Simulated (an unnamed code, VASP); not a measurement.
## Cross-check of ZrO2 between VASP and the unnamed code

One calculation is typed for both programs; each brings its own data sets. How far apart do they land? The cell is taken from a series of runs on this material, whose earlier steps may have relaxed, scaled, displaced or heated it; both programs get it as it stands.

Main program and level: unnamed code; plane waves, with VASP 6.6.1 beside it; PBEsol.

## Step 1: The starting structure

It takes space group P4_2/mnm (No. 136, tetragonal). The conventional cell has a = 4.851 Å, b = 4.851 Å, c = 3.241 Å, α = 90.00°, β = 90.00°, γ = 90.00°. Nearest to Zr lie 6 O at 2.10 Å. Nearest to O lie 3 Zr at 2.10 Å. Farther neighbours and most contacts between anions are not listed.

## Step 2: unnamed code: relaxation of cell and atoms, PBEsol

The unnamed code runs on its PAW soft_1 files.

The relaxed volume is the usual yardstick between codes: in a stiff, nearly cubic crystal its relative difference is about their pressure difference at one cell divided by the bulk modulus.

File input.yaml:

```yaml
crystal:
  lattice:
    - [4.8510324296, 0.0, 0.0]
    - [0.0, 4.8510324296, 0.0]
    - [0.0, 0.0, 3.2406407997]
  atoms:
    - { symbol: Zr, position: [0.0, 0.0, 0.0] }
    - { symbol: Zr, position: [0.5, 0.5, 0.5] }
    - { symbol: O, position: [0.6943220444, 0.3056779556, 0.0] }
    - { symbol: O, position: [0.1943220444, 0.1943220444, 0.5] }
    - { symbol: O, position: [0.8056779556, 0.8056779556, 0.5] }
    - { symbol: O, position: [0.3056779556, 0.6943220444, 0.0] }
kpoints:
  mp_grid: { grid: [4, 4, 6] }
hamiltonian:
  xc: pbesol
  pseudopotentials: { kind: paw, paw: { folder: soft_1 }, xc_functional: pbe }
scf:
  occupations: { method: fixed }
output:
  forces: true
  stress: true
  eigenvalues: true
basis:
  ecutwfc: 600.0
relax:
  adjacent_minimum: "off"
  f_tol: 0.001
  max_steps: 60
  cell: { stress_tol: 0.01 }
```

Command:

```bash
> dft run input.yaml --threads 4 --pin off --max-ram 16384MiB --backend cpu --events-out ev --progress --plain --runs-dir out
```

Numbers of over 12 decimals in the logs are rounded to 6 here.

The log of the run:

```text
Engine: dft, aarch64-unknown-linux-gnu
Pseudopotentials: kind: paw
Pseudopotential: Zr, paw, valence charge 12, recommended cutoff 420 eV (normal), soft_1/Zr.paw
Pseudopotential: O, paw, valence charge 6, recommended cutoff 420 eV (normal), soft_1/O.paw
Functional definition: PBEsol
  exchange = pbesol_x
  correlation = pbesol_c
Crystal: 6 atoms, lattice volume = 76.260 Å³
Basis set: ecut = 600 eV, 2569 PW (Γ), exchange–correlation on 80×80×54 points (8 copies of the dense FFT grid, shifted against one another)
Bands: 30, of which v1, the nominal top of the filled ones, is band 24 counted from 1 (23 counted from 0)
Symmetry: 16 space group operations
Space group: P42/mnm (ITA 136), of the structure as read, at distance tolerance 4.2e-5 Å
k-points: 24 of 96
Non-local potential: Zr, projectors of the file, l = 0: 3, l = 1: 2, l = 2: 2, l = 3: 1
Non-local potential: O, projectors of the file, l = 0: 2, l = 1: 2, l = 2: 1
PAW form: soft (Blöchl's): semilocal exchange-correlation on the pseudo side does not see the compensation charge
PAW frozen core: Zr, regenerated for the run's functional, and the local potential with it (the file was generated under x = pbe(κ = 0.804, μ = 0.219515), c = pbe(β = 0.066725))
PAW frozen core: O, regenerated for the run's functional, and the local potential with it (the file was generated under x = pbe(κ = 0.804, μ = 0.219515), c = pbe(β = 0.066725))
PAW one-centre angular grid: Zr, 590 points (default); XC on 64 Gauss nodes
PAW one-centre angular grid: O, 110 points (default); XC on 64 Gauss nodes
Initial density: superposition of atomic densities (chi_scale 0.1, normalization cell, long waves kept (reshape's long-wave potential 0.00 eV rms))
Initial wavefunctions: pseudopotential atomic-orbital guess
Functional: x = pbesol(κ = 0.804, μ = 0.123457), c = pbesol(β = 0.046)
SCF iter   1: F=—  HF=-10511.437406 eV  |F-HF|=—  |Δ(HF+E_count)|=         —  Δρ=5.15e-2  dr2=1.94e0  ethr=3.10e-3  ⟨swp⟩=4.4  Hψ=2714  notcnv=0  defer=56
preconditioner: auto → Resta (q_TF=auto, 2.526 Å⁻¹)  ε∞=4.0  [insulator: Δε(μ)=3.514 eV  Ē_g=16.320 eV  n_scr=18 (ndim 8)  ℏωp=28.2 eV  f_vac=0.000  ε∞_Penn≈4.0]
SCF iter   2: F=—  HF=-10511.231489 eV  |F-HF|=—  |Δ(HF+E_count)|=   2.06e-1  Δρ=3.05e-2  dr2=5.98e-1  ethr=3.10e-3  ⟨swp⟩=3.0  Hψ=1318  notcnv=0  defer=88
SCF iter   3: F=—  HF=-10511.197065 eV  |F-HF|=—  |Δ(HF+E_count)|=   3.44e-2  Δρ=1.55e-2  dr2=1.88e-1  ethr=1.25e-3  ⟨swp⟩=2.0  Hψ=1052  notcnv=0  defer=76
SCF iter   4: F=—  HF=-10511.161888 eV  |F-HF|=—  |Δ(HF+E_count)|=   3.52e-2  Δρ=3.07e-3  dr2=5.03e-3  ethr=3.92e-4  ⟨swp⟩=2.0  Hψ=1168  notcnv=0  defer=94
SCF iter   5: F=—  HF=-10511.165881 eV  |F-HF|=—  |Δ(HF+E_count)|=   3.99e-3  Δρ=4.77e-4  dr2=2.10e-4  ethr=1.05e-5  ⟨swp⟩=2.4  Hψ=1174  notcnv=0  defer=96
SCF iter   6: F=—  HF=-10511.166042 eV  |F-HF|=—  |Δ(HF+E_count)|=   1.61e-4  Δρ=1.11e-4  dr2=8.51e-6  ethr=4.36e-7  ⟨swp⟩=2.6  Hψ=1176  notcnv=0  defer=57
SCF iter   7: F=—  HF=-10511.166055 eV  |F-HF|=—  |Δ(HF+E_count)|=   1.31e-5  Δρ=1.92e-5  dr2=2.54e-7  ethr=1.77e-8  ⟨swp⟩=2.1  Hψ=1105  notcnv=0  defer=36
SCF iter   8: F=-10511.166056 eV  HF=-10511.166056 eV  |F-HF|=2.80e-9  |Δ(HF+E_count)|=   2.98e-7  Δρ=3.53e-6  dr2=7.16e-9  ethr=2.08e-10  ⟨swp⟩=10.2  Hψ=3357  notcnv=0
SCF 1 converged in 8 iterations: F = -10511.166056 eV  dr2 = 7.16e-9
  greatest PAW one-centre occupation: 0.996 electrons in one spin orbital (limit 2), on the Zr atom at site 1 (counted from 0), in its partial waves of l = 0
relax step   1: F+E_penalty+E_count = -10511.16605573 eV  Δ(F+E_penalty+E_count) = +0.000e0 eV  max|allowed force component| = 4.218e-3 eV/Å  Δτ_max = 0.0000 Å  P = -0.008 GPa  Ω = 76.260 Å³  (8 SCF iters, dr2 threshold 1.00e-7 eV, accepted)
[...]
relax step   2: F+E_penalty+E_count = -10511.16605964 eV  Δ(F+E_penalty+E_count) = -3.908e-6 eV  max|allowed force component| = 1.580e-3 eV/Å  Δτ_max = 0.0002 Å  P = +0.002 GPa  Ω = 76.260 Å³  energy of the carried Pulay correction = +3.239e-8 eV  (3 SCF iters, dr2 threshold 5.52e-9 eV, accepted)
[...]
relax step   3: F+E_penalty+E_count = -10511.16606001 eV  Δ(F+E_penalty+E_count) = -3.707e-7 eV  max|allowed force component| = 4.388e-5 eV/Å  Δτ_max = 0.0001 Å  P = -0.005 GPa  Ω = 76.265 Å³  energy of the carried Pulay correction = -3.079e-7 eV  (4 SCF iters, dr2 threshold 5.38e-10 eV, accepted)
[...]
relax step   4: F+E_penalty+E_count = -10511.16606007 eV  Δ(F+E_penalty+E_count) = -5.951e-8 eV  max|allowed force component| = 4.531e-5 eV/Å  Δτ_max = 0.0000 Å  P = -0.005 GPa  Ω = 76.265 Å³  stress off target by 6.24e-3 GPa  SCF on the basis re-selected at this cell (its energy is not comparable with the rows above)  (5 SCF iters)
basis re-selected at this cell: Δ(F+E_penalty+E_count) = -5.951e-8 eV, ΔP = +0.000 GPa vs the last step (what re-selecting the basis moved, of the pressure what is left beyond the Pulay correction that the steps carried, after the strain that the cell walked since its last selection, with what the two solves' SCF thresholds leave and, on support functions, any second-order correction that the steps lacked; it is no m [...]
SCF converged after 5 iterations
Free energy (F): -10511.166060 eV
Harris-Foulkes:  -10511.166060 eV  (|F-HF|=0.00e0)
Internal energy: -10511.166060 eV  (E = F + TS)
E sigma→0 (E₀):  -10511.166060 eV
Fermi energy:    9.000344 eV
--- Per-component energies (eV) ---
  E_band       = -251.405317
  E_kinetic    = 1306.339601
  E_local      = -2700.829005  (includes V_loc(G=0)·N_el)
  E_nonlocal   = 357.298961
  E_hartree    = 939.134727
  E_xc         = -592.231489
  E_vxc        = -730.313793  (∫ρ·V_xc dr)
  E_paw        = -6446.045149  (= ΣΔE_a)
  E_vpaw       = -362.171295  (= ΣTr[D̂ρ^β])
  E_aug_tail   = 0.000774  (compensation charges beyond the density's cutoff)
  E_ewald      = -3375.307073
  E_core_change = 0.472594  (= ΣΔE_core)
  E_smearing   = -0.000000  (= −TS)
  E_closure    = 0.000000  (closes the sum)
  Σ components = -10511.166060   (vs F -10511.166060, Δ=0.00e0)
--- Forces (eV/Å), atoms counted from 1 ---
  atom   1  Zr     0.00000000    -0.00000000     0.00000000
  atom   2  Zr     0.00000000     0.00000000     0.00000000
  atom   3  O     -0.00004531     0.00004531     0.00000000
  atom   4  O     -0.00004531    -0.00004531     0.00000000
  atom   5  O      0.00004531     0.00004531     0.00000000
  atom   6  O      0.00004531    -0.00004531     0.00000000
  max |Σ_I F_I| component: 1.30e-18 eV/Å
--- Stress (GPa, compression-positive) ---
       -0.006242       0.000000       0.000000
        0.000000      -0.006242       0.000000
        0.000000       0.000000      -0.003446
  P = ⅓ Tr σ = -0.0053 GPa (-0.053 kbar)
--- Band table (eV; the first three rows and the last of 24) ---
  k-point 0: bands = [... 20 lower, 8.2605, 8.4696, 8.4696, 9.0003, 12.6112, 12.7766, 13.4389, 13.7219, ... 2 higher]
  k-point 1: bands = [... 20 lower, 7.5746, 8.1786, 8.1786, 8.7990, 13.0796, 13.2463, 13.2868, 13.7747, ... 2 higher]
  k-point 2: bands = [... 20 lower, 7.4077, 8.0580, 8.0707, 8.0707, 13.2974, 13.6111, 14.1361, 14.1361, ... 2 higher]
  k-point 23: bands = [... 20 lower, 7.8989, 7.8989, 8.5300, 8.5300, 13.4144, 13.4144, 14.2091, 14.2091, ... 2 higher]
--- Relaxed structure (3 steps of the walk, 3 accepted, 1 SCFs on fresh bases) ---
  F+E_penalty+E_count = -10511.16606007 eV   max|allowed force component| = 4.531e-5 eV/Å   (the final SCF, on the basis selected at the relaxed cell)
  cell:  # Å, volume = 76.2648 Å³
    - [4.851428, 0, 0.0]
    - [0.0, 4.851428, 0.0]
    - [0.0, 0.0, 3.240296]
  atoms:
    - { symbol: Zr, position: [0, 0, 0.0] }
    - { symbol: Zr, position: [0.5, 0.5, 0.5] }
    - { symbol: O, position: [0.694285, 0.305715, 0.0] }
    - { symbol: O, position: [0.194285, 0.194285, 0.5] }
    - { symbol: O, position: [0.805715, 0.805715, 0.5] }
    - { symbol: O, position: [0.305715, 0.694285, 0.0] }
```

Wall time 5.8 s (4 threads of Arm Neoverse V1, shared host); peak memory 0.52 GiB.

(Continued in part 2 of 2.)

[Lines on the potential files, build, host, timing and source positions are cut from VASP's logs without a mark.]

[Logs are printed without paths, hosts, clocks, repeated set-up lines and the standing remarks that a program may print on its own settings, such as how far it seeks lower states.]

[Hosts, paths, dates, database ids (printed as entryN), source tags and the programs' standing remarks are cut or masked in the printed files.]

[VASP runs that did not converge can be left out without a line of their own.]
